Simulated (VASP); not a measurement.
# BaAlSi (Amm2) in VASP: further runs

The runs below take BaAlSi through electric field gradients, with r2SCAN.

All numbers are computed with VASP 6.6.1; they aren't measurements. Logs are shortened: lines on timing, memory, paths and dates and some standing lists are left out, and cuts for length are marked.

## 1. The cell of the first run

It takes space group Amm2 (No. 38, orthorhombic). The conventional cell has a = 5.226 Å, b = 4.308 Å, c = 7.461 Å, α = 90.00°, β = 90.00°, γ = 90.00°. Ba (site symmetry mm2) has 6 Al at 3.56 to 3.71 Å and 6 Si at 3.56 to 3.71 Å and 6 Ba at 4.31 Å within 4.7 Å. Al (site symmetry mm2) has 3 Si at 2.19 to 2.65 Å within 2.9 Å. Within 2.9 Å of Si (site symmetry mm2) lie 3 Al at 2.19 to 2.65 Å.

## 2. Electric field gradients, r2SCAN (shortest bond scaled by 0.88)

Input file POSCAR:

```
BaAlSi
1.0
    4.3076144190      0.0000000000      0.0000000000
   -2.1538072095      3.7305035166      0.0000000000
    0.0000000000      0.0000000000      5.2258549700
Ba Al Si
1 1 1
Direct
    0.0000000000      0.0000000000      0.0000000000
    0.6466666667      0.2933333333      0.5000000000
    0.3533333333      0.7066666667      0.5000000000
```

Input file INCAR.step1:

```
ALGO = Normal ; EDIFF = 1E-4
ENCUT = 520 ; GGA = PE
ISMEAR = -1 ; LASPH = True
LCHARG = False ; LREAL = False
LWAVE = True ; NBANDS = 16
NELM = 100 ; PREC = Accurate
SIGMA = 0.05
```

Input file INCAR.step2:

```
ALGO = Normal ; EDIFF = 1E-8
ENCUT = 520 ; ISIF = 2
ISMEAR = -1 ; ISTART = 1
LASPH = True ; LCHARG = False
LEFG = True ; LMIXTAU = True
LREAL = False ; LWAVE = False
METAGGA = R2SCAN ; NBANDS = 16
NELM = 100 ; PREC = Accurate
SIGMA = 0.05
```

Input file KPOINTS:

```
k-points
0
Gamma
  8 8 6
```

Potentials or basis: VASP PAW PBE potentials, release 64 (Ba_sv, Al, Si).

Started as:

```sh
> cat potpaw_PBE.64/Ba_sv/POTCAR potpaw_PBE.64/Al/POTCAR potpaw_PBE.64/Si/POTCAR > POTCAR
> cp INCAR.step1 INCAR
> mpirun -np 1 vasp_std > vasp.out
> cp INCAR.step2 INCAR
> mpirun -np 1 vasp_std > vasp.out
```

OUTCAR:

```text
EDIFF = 1E-8
   ENCUT = 520
   ISIF = 2
   ISMEAR = -1
   ISTART = 1
   LASPH = True
   LREAL = False
   METAGGA = R2SCAN
   NELM = 100
   PREC = Accurate

 ion  position               nearest neighbor table
   1  0.000  0.000  0.000-   2 3.56   3 3.56   2 3.56   3 3.56   2 3.56   2 3.56   3 3.56   3 3.56
                             2 3.71   2 3.71   3 3.71   3 3.71
   2  0.647  0.293  0.500-   3 2.19   3 2.65   3 2.65   1 3.56   1 3.56   1 3.56   1 3.56   1 3.71
                             1 3.71
   3  0.353  0.707  0.500-   2 2.19   2 2.65   2 2.65   1 3.56   1 3.56   1 3.56   1 3.56   1 3.71
                             1 3.71

  LATTYP: Found a hexagonal cell.
 ALAT       =     4.3076144190
 C/A-ratio  =     1.2131668394

  Lattice vectors:

 A1 = (   4.3076144190,   0.0000000000,   0.0000000000)
 A2 = (  -2.1538072095,   3.7305035166,   0.0000000000)
 A3 = (   0.0000000000,   0.0000000000,   5.2258549700)

Analysis of symmetry for initial positions (statically):
=====================================================================
 Subroutine PRICEL returns:
 Original cell was already a primitive cell.

 Routine SETGRP: Setting up the symmetry group for a
 hexagonal supercell.

 Subroutine GETGRP returns: Found  4 space group operations
 (whereof  4 operations were pure point group operations)
 out of a pool of 24 trial point group operations.

The static configuration has the point symmetry C_2v.

Analysis of symmetry for dynamics (positions and initial velocities):
=====================================================================
 Subroutine PRICEL returns:
 Original cell was already a primitive cell.

 Routine SETGRP: Setting up the symmetry group for a
 hexagonal supercell.

 Subroutine GETGRP returns: Found  4 space group operations
 (whereof  4 operations were pure point group operations)
 out of a pool of 24 trial point group operations.

The dynamic configuration has the point symmetry C_2v.

 Subroutine INISYM returns: Found  4 space group operations
 (whereof  4 operations are pure point group operations),
 and found     1 'primitive' translations

----------------------------------------------------------------------------------------

                                     Primitive cell

  volume of cell :      83.9772

  direct lattice vectors                    reciprocal lattice vectors
     4.307614419  0.000000000  0.000000000     0.232147055  0.134030165  0.000000000
    -2.153807210  3.730503517  0.000000000     0.000000000  0.268060329  0.000000000
     0.000000000  0.000000000  5.225854970     0.000000000  0.000000000  0.191356248

  length of vectors
     4.307614419  4.307614419  5.225854970     0.268060329  0.268060329  0.191356248

  position of ions in fractional coordinates (direct lattice)
     0.000000000  0.000000000  0.000000000
     0.646666667  0.293333333  0.500000000
     0.353333333  0.706666667  0.500000000

  ion indices of the primitive-cell ions
   primitive index   ion index
                 1           1
                 2           2
                 3           3

----------------------------------------------------------------------------------------

 KPOINTS: k-points

Automatic generation of k-mesh.
 Grid dimensions read from file:
 generate k-points for:    8    8    6

 Generating k-lattice:

  Cartesian coordinates                     Fractional coordinates (reciprocal lattice)
     0.029018382  0.016753771  0.000000000     0.125000000  0.000000000  0.000000000
     0.000000000  0.033507541  0.000000000     0.000000000  0.125000000  0.000000000
     0.000000000  0.000000000  0.031892708     0.000000000  0.000000000  0.166666667

  Length of vectors
     0.033507541  0.033507541  0.031892708

  Shift w.r.t. Gamma in fractional coordinates (k-lattice)
     0.000000000  0.000000000  0.000000000

 Subroutine IBZKPT returns following result:
 ===========================================

 Found     84 irreducible k-points:

 Following reciprocal coordinates:
            Coordinates               Weight
  0.000000  0.000000  0.000000      1.000000
  0.125000 -0.000000  0.000000      4.000000
  0.000000  0.125000  0.000000      2.000000
  0.250000 -0.000000  0.000000      4.000000
  0.000000  0.250000  0.000000      2.000000
  0.375000 -0.000000  0.000000      4.000000
[... 16 lines left out ...]
  0.125000 -0.000000  0.166667      8.000000
  0.000000  0.125000  0.166667      4.000000
 [... further k-points ...]
   k-points           NKPTS =     84   k-points in BZ     NKDIM =     84   number of bands    NBANDS=     16
   number of dos      NEDOS =    301   number of ions     NIONS =      3
   total plane-waves  NPLWV =  40960
   dimension x,y,z NGX =    32 NGY =   32 NGZ =   40
   dimension x,y,z NGXF=    64 NGYF=   64 NGZF=   80
   ions per type =               1   1   1
   NGX,Y,Z   is equivalent  to a cutoff of  12.35, 12.35, 12.72 a.u.
   NGXF,Y,Z  is equivalent  to a cutoff of  24.70, 24.70, 25.45 a.u.
 SYSTEM =  unknown system
   PREC   = accura    normal or accurate (medium, high low for compatibility)
   ISTART =      1    job   : 0-new  1-cont  2-samecut
   ICHARG =      0    charge: 1-file 2-atom 10-const
   ISPIN  =      1    spin polarized calculation?
   LNONCOLLINEAR =      F non collinear calculations
   LSORBIT =      F    spin-orbit coupling
   LASPH  =      T    aspherical Exc in radial PAW
   ENCUT  =  520.0 eV  38.22 Ry    6.18 a.u.   8.01  8.01  9.72*2*pi/ulx,y,z
   NELM   =    100;   NELMIN=  2; NELMDL=  0     # of ELM steps
   EDIFF  = 0.1E-07   stopping-criterion for ELM
   LREAL  =      F    real-space projection
   EDIFFG = 0.1E-06   stopping-criterion for IOM
   NSW    =      0    number of steps for IOM
   IBRION =     -1    ionic relax: 0-MD 1-quasi-New 2-CG
   NFREE  =      0    steps in history (QN), initial steepest desc. (CG)
   ISIF   =      2    stress and relaxation
   ISYM   =      2    0-nonsym 1-usesym 2-fastsym
   POTIM  = 0.5000    time-step for ionic-motion
   TEBEG  =    0.0;   TEEND  =   0.0 temperature during run
   PSTRESS=    0.0 pullay stress
   NELECT =      17.0000    total number of electrons
   NUPDOWN=      -1.0000    fix difference up-down
   EMIN   =  10.00;   EMAX   =-10.00  energy-range for DOS
   EFERMI =   0.00;   METHOD = LEGACY
   ISMEAR =    -1;   SIGMA  =   0.05  broadening in eV -4-tet -1-fermi 0-gaus
   EFERMI_NEDOS =   21; number of points for ismear=-14 and -15
   IALGO  =     38    algorithm
   IMIX   =      4    mixing-type and parameters
     AMIX     =   0.40;   BMIX     =  1.00
     AMIX_MAG =   1.60;   BMIX_MAG =  1.00
  volume/ion in A,a.u.               =      27.99       188.90
  Fermi-wavevector in a.u.,A,eV,Ry     =   0.961252  1.816503 12.571857  0.924005
  Thomas-Fermi vector in A             =   2.090608
   LORBIT       =      0    0 simple, 1 ext, 2 COOP (PROOUT), +10 PAW based schemes
   METAGGA = R2SCAN    functional components
   LHFCALC =     F    Hartree Fock is set to
   AEXX    =    0.0000 exact exchange contribution
   IVDW    =     0    specifies the selected vdW correction
   LEPSILON=     F    determine dielectric tensor
   LRPA    =     F    only Hartree local field effects (RPA)
 non-spin polarized calculation
  energy-cutoff  :      520.00
  volume of cell :       83.98
 maximum number of plane-waves:      2280
   NGX = 17   NGY = 17   NGZ = 19

 number of electron      17.0000001 magnetization

 Free energy of the ion-electron system (eV)
  ---------------------------------------------------
  ext. energy  EPLUGINS =         0.00000000
  ---------------------------------------------------
  free energy    TOTEN  =       -42.81499259 eV

  energy without entropy =      -42.80135958  energy(sigma->0) =      -42.80817608

 E-fermi :   4.3044     XC(G=0):  -9.4502

 val. band max:        4.2971321279   @ k =  -0.1250   0.3750   0.5000
 cond. band min:       4.3072231389   @ k =   0.2500   0.1250   0.3333
 fundamental gap:      0.0100910110
 Fermi energy:         4.3043805057

 k-point     1 :       0.0000    0.0000    0.0000
  band No.  band energies     occupation
      1     -24.6436      2.00000
      2      -9.5488      2.00000
      3      -9.2488      2.00000
      4      -9.2407      2.00000
      5      -5.5525      2.00000
      6       2.4645      2.00000
[... 8 lines left out ...]
     15       8.5024      0.00000
     16       8.7079      0.00000

 k-point     2 :       0.1250   -0.0000    0.0000
  band No.  band energies     occupation
      1     -24.6366      2.00000
      2      -9.5299      2.00000
      3      -9.3484      2.00000
      4      -9.2617      2.00000
      5      -5.3719      2.00000
      6       1.9298      2.00000
[... 8 lines left out ...]
     15       8.4487      0.00000
     16       8.9817      0.00000

 k-point     3 :       0.0000    0.1250    0.0000
  band No.  band energies     occupation
      1     -24.6367      2.00000
      2      -9.5310      2.00000
      3      -9.3365      2.00000
      4      -9.2678      2.00000
      5      -5.3735      2.00000
      6       1.5584      2.00000
[... 8 lines left out ...]
     15       8.1547      0.00000
     16       8.9067      0.00000

 k-point     4 :       0.2500   -0.0000    0.0000
  band No.  band energies     occupation
      1     -24.6194      2.00000
      2      -9.5743      2.00000
      3      -9.4838      2.00000
      4      -9.3079      2.00000
      5      -4.8871      2.00000
      6       0.5597      2.00000
[... 8 lines left out ...]
     15       9.0137      0.00000
     16       9.9108      0.00000
[... 324 lines left out ...]
 k-point    22 :       0.0000    0.0000    0.1667
  band No.  band energies     occupation
      1     -24.6428      2.00000
      2      -9.6196      2.00000
      3      -9.2465      2.00000
      4      -9.2389      2.00000
      5      -5.3713      2.00000
      6       1.8351      2.00000
[... 8 lines left out ...]
     15       9.1454      0.00000
     16       9.4658      0.00000

 k-point    23 :       0.1250   -0.0000    0.1667
  band No.  band energies     occupation
      1     -24.6358      2.00000
      2      -9.5960      2.00000
      3      -9.3410      2.00000
      4      -9.2596      2.00000
      5      -5.2182      2.00000
      6       1.7868      2.00000
[... 8 lines left out ...]
     15       8.7008      0.00000
     16       9.5314      0.00000

 k-point    24 :       0.0000    0.1250    0.1667
  band No.  band energies     occupation
      1     -24.6359      2.00000
      2      -9.5972      2.00000
      3      -9.3309      2.00000
      4      -9.2654      2.00000
      5      -5.2128      2.00000
      6       1.5746      2.00000
[... 8 lines left out ...]
     15       8.8064      0.00000
     16       8.9690      0.00000

 [... further k-points ...]
[... 5 lines left out ...]
  --------------------------------------------------------------------------------------
  -------------------------------------------------------------------------------------
  Total       -0.7310160      4.0302405     -0.0436193      0.0000000      0.0000000      0.0000000
  in kB      -13.9468402     76.8917795     -0.8322003      0.0000000      0.0000000      0.0000000
  external PRESSURE =      20.7042463 kB  Pullay stress =       0.0000000 kB

 VOLUME and BASIS-vectors are now :
 -----------------------------------------------------------------------------
  energy-cutoff  :      520.00
  volume of cell :       83.98
      direct lattice vectors                 reciprocal lattice vectors
     4.307614419  0.000000000  0.000000000     0.232147055  0.134030165  0.000000000
    -2.153807210  3.730503517  0.000000000     0.000000000  0.268060329  0.000000000
     0.000000000  0.000000000  5.225854970     0.000000000  0.000000000  0.191356248

 POSITION                                       TOTAL-FORCE (eV/Angst)
 -----------------------------------------------------------------------------------
      0.00000      0.00000      0.00000         0.000000     -0.031768      0.000000
      2.15381      1.09428      2.61293         0.000000      3.741627      0.000000
     -0.00000      2.63622      2.61293        -0.000000     -3.709859      0.000000
 -----------------------------------------------------------------------------------
    total drift:                                0.000005     -0.003520     -0.000000

  FREE ENERGIE OF THE ION-ELECTRON SYSTEM (eV)
  ---------------------------------------------------
  free  energy   TOTEN  =       -42.8149925900 eV

  energy  without entropy=      -42.8013595757  energy(sigma->0) =      -42.80817608

 Electric field gradients (V/A^2)
---------------------------------------------------------------------
 ion       V_xx      V_yy      V_zz      V_xy      V_xz      V_yz
---------------------------------------------------------------------
   1       3.418    20.471   -23.889     0.000     0.000    -0.000
   2      21.409   -27.269     5.860    -0.000     0.000    -0.000
   3      12.595   -18.685     6.090     0.000     0.000    -0.000
---------------------------------------------------------------------

 Electric field gradients after diagonalization (V/A^2)
 (convention: |V_zz| > |V_xx| > |V_yy|)
----------------------------------------------------------------------
 ion       V_xx      V_yy      V_zz     asymmetry (V_yy - V_xx)/ V_zz
----------------------------------------------------------------------
   1      20.471     3.418   -23.889       0.714
   2      21.409     5.860   -27.269       0.570
   3      12.595     6.090   -18.685       0.348
----------------------------------------------------------------------

           NMR quadrupolar parameters

 Cq : quadrupolar parameter    Cq=e*Q*V_zz/h
 eta: asymmetry parameters     (V_yy - V_xx)/ V_zz
 Q  : nuclear electric quadrupole moment in mb (millibarn)
----------------------------------------------------------------------
 ion       Cq(MHz)       eta       Q (mb)
----------------------------------------------------------------------
   1      -0.058       0.714       1.000
   2      -0.066       0.570       1.000
   3      -0.045       0.348       1.000
----------------------------------------------------------------------
```

It took 5.7 min on 1 thread of AMD EPYC 9R45 (Zen 5), shared host; peak memory 0.27 GiB.

Results:

```
Free energy                             : -42.8150 eV
Pressure                                : 2.1 GPa
Largest force                           : 3.742 eV/Å
Band gap on the k mesh                  : zero (an odd number of electrons rules out a gap without spin polarisation)
Largest electric field gradient by atom : Ba -23.9; Al -27.3; Si -18.7 V/Å²
```

Forces on the atoms (eV/Å):
```
Ba   0.000 -0.032  0.000
Al   0.000  3.742  0.000
Si   0.000 -3.710  0.000
```

Stress tensor (GPa, compression positive):
```
-1.39  0.00  0.00
 0.00  7.69  0.00
 0.00  0.00 -0.08
```

Levels at points of the mesh, in eV from the Fermi level:
```tsv
k point	band 6	band 7	band 8	band 9	band 10	band 11	band 12	band 13
(0.00, 0.00, 0.00)	-1.84	-1.77	-0.62	-0.28	0.99	1.96	3.47	4.02
(0.50, 0.00, 0.00)	-5.61	-2.21	-2.10	-0.67	1.61	2.55	2.87	4.04
(0.00, 0.50, 0.00)	-6.18	-1.74	-1.62	-0.23	0.50	2.51	2.77	4.28
(0.00, 0.00, 0.50)	-3.72	-1.59	-0.42	1.12	1.42	2.04	2.13	2.46
(0.50, 0.00, 0.50)	-5.09	-2.49	-1.46	-0.77	0.79	3.36	4.00	5.35
(0.00, 0.50, 0.50)	-6.10	-2.27	-1.90	-0.40	1.61	3.21	4.31	5.64
```

Electric field gradients, principal values (V/Å²):
| atom | least | middle | greatest (by size) |
| --- | --- | --- | --- |
| 1 Ba | 3.418 | 20.471 | -23.889 |
| 2 Al | 5.860 | 21.409 | -27.269 |
| 3 Si | 6.090 | 12.595 | -18.685 |

Caveat: the cell differs from its parent crystal (shortest bond scaled by 0.88); the stress differs along the axes, from -1 to 8 GPa; without QUAD_EFG the Cq values of the log hold for a quadrupole moment of 1 mb, not for the nuclei; the PAW data sets were made with another functional, which shifts forces and pressure a little; spin-orbit coupling is left out, which moves the levels of the heavy elements.

[end of part 1 of 2]

The gap in the log of VASP goes by the Fermi energy; the results here count the filled bands.